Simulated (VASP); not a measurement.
# AlOs (Pm-3m) in VASP: a series of runs

The runs below take AlOs through single point, relaxation of cell and atoms, with r2SCAN.

Everything below comes from runs of VASP 6.6.1. Logs are shortened: lines on timing, memory, paths and dates and some standing lists are left out, and cuts for length are marked.

## Step 1: The cell of the first run

The structure is cubic, space group Pm-3m (No. 221). Conventional cell: a = 2.999 Å, b = 2.999 Å, c = 2.999 Å, α = 90.00°, β = 90.00°, γ = 90.00°. Al (site symmetry m-3m) has 8 Os at 2.60 Å and 6 Al at 3.00 Å within 3.4 Å. Within 3.4 Å of Os (site symmetry m-3m) lie 8 Al at 2.60 Å and 6 Os at 3.00 Å.

## Step 2: Single point, r2SCAN

POSCAR

```
AlOs
1.0
    2.9985456819      0.0000000000      0.0000000000
    0.0000000000      2.9985456819      0.0000000000
    0.0000000000      0.0000000000      2.9985456819
Al Os
1 1
Direct
    0.0000000000      0.0000000000      0.0000000000
    0.5000000000      0.5000000000      0.5000000000
```

INCAR.step1

```
SYSTEM = AlOs
PREC = Accurate
ENCUT = 520
ISMEAR = -1
SIGMA = 0.15
LREAL = .FALSE.
LASPH = .TRUE.
NELM = 60
NBANDS = 12
GGA = PE
ALGO = Normal
EDIFF = 1E-4
LWAVE = .TRUE.
LCHARG = .FALSE.
```

INCAR.step2

```
SYSTEM = AlOs
PREC = Accurate
ENCUT = 520
EDIFF = 1E-6
ISMEAR = -1
SIGMA = 0.15
LREAL = .FALSE.
LASPH = .TRUE.
NELM = 60
ALGO = Normal
ISIF = 2
LWAVE = .FALSE.
LCHARG = .FALSE.
METAGGA = R2SCAN
LMIXTAU = .TRUE.
NBANDS = 12
ISTART = 1
```

KPOINTS

```
Automatic mesh
0
G
  14 14 14
  0 0 0
```

Potentials or basis: VASP PAW PBE potentials, release 64 (Al, Os).

Launch:

```console
cat potpaw_PBE.64/Al/POTCAR potpaw_PBE.64/Os/POTCAR > POTCAR
cp INCAR.step1 INCAR
mpirun -np 1 vasp_std > vasp.out
cp INCAR.step2 INCAR
mpirun -np 1 vasp_std > vasp.out
```

OUTCAR:

```text
SYSTEM = AlOs
   PREC = Accurate
   ENCUT = 520
   EDIFF = 1E-6
   ISMEAR = -1
   LREAL = .FALSE.
   LASPH = .TRUE.
   NELM = 60
   ISIF = 2
   METAGGA = R2SCAN
   ISTART = 1

 ion  position               nearest neighbor table
   1  0.000  0.000  0.000-   2 2.60   2 2.60   2 2.60   2 2.60   2 2.60   2 2.60   2 2.60   2 2.60

   2  0.500  0.500  0.500-   1 2.60   1 2.60   1 2.60   1 2.60   1 2.60   1 2.60   1 2.60   1 2.60

  LATTYP: Found a simple cubic cell.
 ALAT       =     2.9985456819

  Lattice vectors:

 A1 = (   2.9985456819,   0.0000000000,   0.0000000000)
 A2 = (   0.0000000000,   2.9985456819,   0.0000000000)
 A3 = (   0.0000000000,   0.0000000000,   2.9985456819)

Analysis of symmetry for initial positions (statically):
=====================================================================
 Subroutine PRICEL returns:
 Original cell was already a primitive cell.

 Routine SETGRP: Setting up the symmetry group for a
 simple cubic supercell.

 Subroutine GETGRP returns: Found 48 space group operations
 (whereof 48 operations were pure point group operations)
 out of a pool of 48 trial point group operations.

The static configuration has the point symmetry O_h .

Analysis of symmetry for dynamics (positions and initial velocities):
=====================================================================
 Subroutine PRICEL returns:
 Original cell was already a primitive cell.

 Routine SETGRP: Setting up the symmetry group for a
 simple cubic supercell.

 Subroutine GETGRP returns: Found 48 space group operations
 (whereof 48 operations were pure point group operations)
 out of a pool of 48 trial point group operations.

The dynamic configuration has the point symmetry O_h .

 Subroutine INISYM returns: Found 48 space group operations
 (whereof 48 operations are pure point group operations),
 and found     1 'primitive' translations

----------------------------------------------------------------------------------------

                                     Primitive cell

  volume of cell :      26.9608

  direct lattice vectors                    reciprocal lattice vectors
     2.998545682  0.000000000  0.000000000     0.333495003  0.000000000  0.000000000
     0.000000000  2.998545682  0.000000000     0.000000000  0.333495003  0.000000000
     0.000000000  0.000000000  2.998545682     0.000000000  0.000000000  0.333495003

  length of vectors
     2.998545682  2.998545682  2.998545682     0.333495003  0.333495003  0.333495003

  position of ions in fractional coordinates (direct lattice)
     0.000000000  0.000000000  0.000000000
     0.500000000  0.500000000  0.500000000

  ion indices of the primitive-cell ions
   primitive index   ion index
                 1           1
                 2           2

----------------------------------------------------------------------------------------

 KPOINTS: Automatic mesh

Automatic generation of k-mesh.
 Grid dimensions read from file:
 generate k-points for:   14   14   14

 Generating k-lattice:

  Cartesian coordinates                     Fractional coordinates (reciprocal lattice)
     0.023821072  0.000000000  0.000000000     0.071428571  0.000000000  0.000000000
     0.000000000  0.023821072  0.000000000     0.000000000  0.071428571  0.000000000
     0.000000000  0.000000000  0.023821072     0.000000000  0.000000000  0.071428571

  Length of vectors
     0.023821072  0.023821072  0.023821072

  Shift w.r.t. Gamma in fractional coordinates (k-lattice)
     0.000000000  0.000000000  0.000000000

 Subroutine IBZKPT returns following result:
 ===========================================

 Found    120 irreducible k-points:

 Following reciprocal coordinates:
            Coordinates               Weight
  0.000000  0.000000  0.000000      1.000000
  0.071429  0.000000  0.000000      6.000000
  0.142857  0.000000  0.000000      6.000000
  0.214286  0.000000  0.000000      6.000000
  0.285714  0.000000  0.000000      6.000000
  0.357143  0.000000  0.000000      6.000000
[... 16 lines left out ...]
  0.285714  0.214286  0.000000     24.000000
  0.357143  0.214286  0.000000     24.000000
 [... further k-points ...]
   k-points           NKPTS =    120   k-points in BZ     NKDIM =    120   number of bands    NBANDS=     12
   number of dos      NEDOS =    301   number of ions     NIONS =      2
   total plane-waves  NPLWV =  13824
   dimension x,y,z NGX =    24 NGY =   24 NGZ =   24
   dimension x,y,z NGXF=    48 NGYF=   48 NGZF=   48
   ions per type =               1   1
   NGX,Y,Z   is equivalent  to a cutoff of  13.31, 13.31, 13.31 a.u.
   NGXF,Y,Z  is equivalent  to a cutoff of  26.61, 26.61, 26.61 a.u.
 SYSTEM =  AlOs
   PREC   = accura    normal or accurate (medium, high low for compatibility)
   ISTART =      1    job   : 0-new  1-cont  2-samecut
   ICHARG =      0    charge: 1-file 2-atom 10-const
   ISPIN  =      1    spin polarized calculation?
   LNONCOLLINEAR =      F non collinear calculations
   LSORBIT =      F    spin-orbit coupling
   LASPH  =      T    aspherical Exc in radial PAW
   ENCUT  =  520.0 eV  38.22 Ry    6.18 a.u.   5.58  5.58  5.58*2*pi/ulx,y,z
   NELM   =     60;   NELMIN=  2; NELMDL=  0     # of ELM steps
   EDIFF  = 0.1E-05   stopping-criterion for ELM
   LREAL  =      F    real-space projection
[... 7 lines left out ...]
   TEBEG  =    0.0;   TEEND  =   0.0 temperature during run
   PSTRESS=    0.0 pullay stress
   NELECT =      11.0000    total number of electrons
   NUPDOWN=      -1.0000    fix difference up-down
   EMIN   =  10.00;   EMAX   =-10.00  energy-range for DOS
   EFERMI =   0.00;   METHOD = LEGACY
   ISMEAR =    -1;   SIGMA  =   0.15  broadening in eV -4-tet -1-fermi 0-gaus
   EFERMI_NEDOS =   21; number of points for ismear=-14 and -15
   IALGO  =     38    algorithm
   IMIX   =      4    mixing-type and parameters
     AMIX     =   0.40;   BMIX     =  1.00
     AMIX_MAG =   1.60;   BMIX_MAG =  1.00
  volume/ion in A,a.u.               =      13.48        90.97
  Fermi-wavevector in a.u.,A,eV,Ry     =   1.214213  2.294531 20.059265  1.474314
  Thomas-Fermi vector in A             =   2.349641
   LORBIT       =      0    0 simple, 1 ext, 2 COOP (PROOUT), +10 PAW based schemes
   METAGGA = R2SCAN    functional components
   LHFCALC =     F    Hartree Fock is set to
   AEXX    =    0.0000 exact exchange contribution
   IVDW    =     0    specifies the selected vdW correction
   LEPSILON=     F    determine dielectric tensor
   LRPA    =     F    only Hartree local field effects (RPA)
 non-spin polarized calculation
  energy-cutoff  :      520.00
  volume of cell :       26.96
 maximum number of plane-waves:       740
 NGX is ok and might be reduce to    24
   NGX = 11   NGY = 11   NGZ = 11

 number of electron      11.0000001 magnetization

 Free energy of the ion-electron system (eV)
  ---------------------------------------------------
  ext. energy  EPLUGINS =         0.00000000
  ---------------------------------------------------
  free energy    TOTEN  =       -60.74096305 eV

  energy without entropy =      -60.64637814  energy(sigma->0) =      -60.69367060

 E-fermi :   8.8334     XC(G=0): -13.6864

 val. band max:        8.8328158749   @ k =   0.5000   0.5000   0.3571
 cond. band min:       8.8355715149   @ k =   0.5000   0.2143   0.2143
 fundamental gap:      0.0027556400
 Fermi energy:         8.8333824548

 k-point     1 :       0.0000    0.0000    0.0000
  band No.  band energies     occupation
      1      -2.6505      2.00000
      2       4.5243      2.00000
      3       4.5243      2.00000
      4       9.2311      0.13177
      5       9.2311      0.13177
      6       9.2311      0.13177
      7      14.8404      0.00000
      8      14.8404      0.00000
      9      14.8404      0.00000
     10      20.9131      0.00000
     11      20.9131      0.00000
     12      23.3053      0.00000

 k-point     2 :       0.0714    0.0000    0.0000
  band No.  band energies     occupation
      1      -2.5400      2.00000
      2       4.5640      2.00000
      3       4.5659      2.00000
      4       9.0553      0.37103
      5       9.0553      0.37102
      6       9.2477      0.11881
      7      14.3624      0.00000
      8      15.0894      0.00000
      9      15.0894      0.00000
     10      20.5749      0.00000
     11      21.2381      0.00000
     12      23.7007      0.00000

 k-point     3 :       0.1429    0.0000    0.0000
  band No.  band energies     occupation
      1      -2.2141      2.00000
      2       4.6480      2.00000
      3       4.6858      2.00000
      4       8.6219      1.60757
      5       8.6219      1.60757
      6       9.2945      0.08837
      7      13.3424      0.00000
      8      15.7415      0.00000
      9      15.7415      0.00000
     10      19.7387      0.00000
     11      21.7255      0.00000
     12      24.9728      0.00000
[... 286 lines left out ...]
 k-point    23 :       0.2857    0.2143    0.0000
  band No.  band energies     occupation
      1      -0.1310      2.00000
      2       4.5232      2.00000
      3       5.4792      2.00000
      4       6.8090      2.00000
      5       7.7648      1.99839
      6       8.4436      1.86150
      7      12.4844      0.00000
      8      14.6869      0.00000
      9      18.5020      0.00000
     10      19.3248      0.00000
     11      23.6175      0.00000
     12      24.7452      0.00000

 k-point    24 :       0.3571    0.2143    0.0000
  band No.  band energies     occupation
      1       0.6324      2.00000
      2       3.9314      2.00000
      3       5.7222      2.00000
      4       6.8007      2.00000
      5       7.4073      1.99985
      6       8.5142      1.78711
      7      11.9346      0.00000
      8      15.3472      0.00000
      9      17.9544      0.00000
     10      20.2656      0.00000
     11      22.2797      0.00000
     12      23.7893      0.00000

 [... further k-points ...]
[... 5 lines left out ...]
  --------------------------------------------------------------------------------------
  -------------------------------------------------------------------------------------
  Total        0.0341829      0.0341829      0.0341829      0.0000000      0.0000000      0.0000000
  in kB        2.0313613      2.0313613      2.0313613      0.0000000      0.0000000      0.0000000
  external PRESSURE =       2.0313613 kB  Pullay stress =       0.0000000 kB

 VOLUME and BASIS-vectors are now :
 -----------------------------------------------------------------------------
  energy-cutoff  :      520.00
  volume of cell :       26.96
      direct lattice vectors                 reciprocal lattice vectors
     2.998545682  0.000000000  0.000000000     0.333495003  0.000000000  0.000000000
     0.000000000  2.998545682  0.000000000     0.000000000  0.333495003  0.000000000
     0.000000000  0.000000000  2.998545682     0.000000000  0.000000000  0.333495003

 POSITION                                       TOTAL-FORCE (eV/Angst)
 -----------------------------------------------------------------------------------
      0.00000      0.00000      0.00000         0.000000      0.000000      0.000000
      1.49927      1.49927      1.49927         0.000000      0.000000      0.000000
 -----------------------------------------------------------------------------------
    total drift:                                0.000000     -0.000000     -0.000000

  FREE ENERGIE OF THE ION-ELECTRON SYSTEM (eV)
  ---------------------------------------------------
  free  energy   TOTEN  =       -60.7409630542 eV

  energy  without entropy=      -60.6463781416  energy(sigma->0) =      -60.69367060
```

It took 41 s on 1 thread of Intel Xeon 6975P-C (Granite Rapids), shared host; peak memory 0.17 GiB.

What came out:

```yaml
Free_energy: -60.7410 eV
Pressure: 0.2 GPa
Band_gap_on_the_k_mesh: zero (an odd number of electrons rules out a gap without spin polarisation)
```

Caveat: the PAW data sets were made with another functional, which shifts forces and pressure a little; spin-orbit coupling is left out, which moves the levels of the heavy elements.

(Part 1 of 2 ends here.)
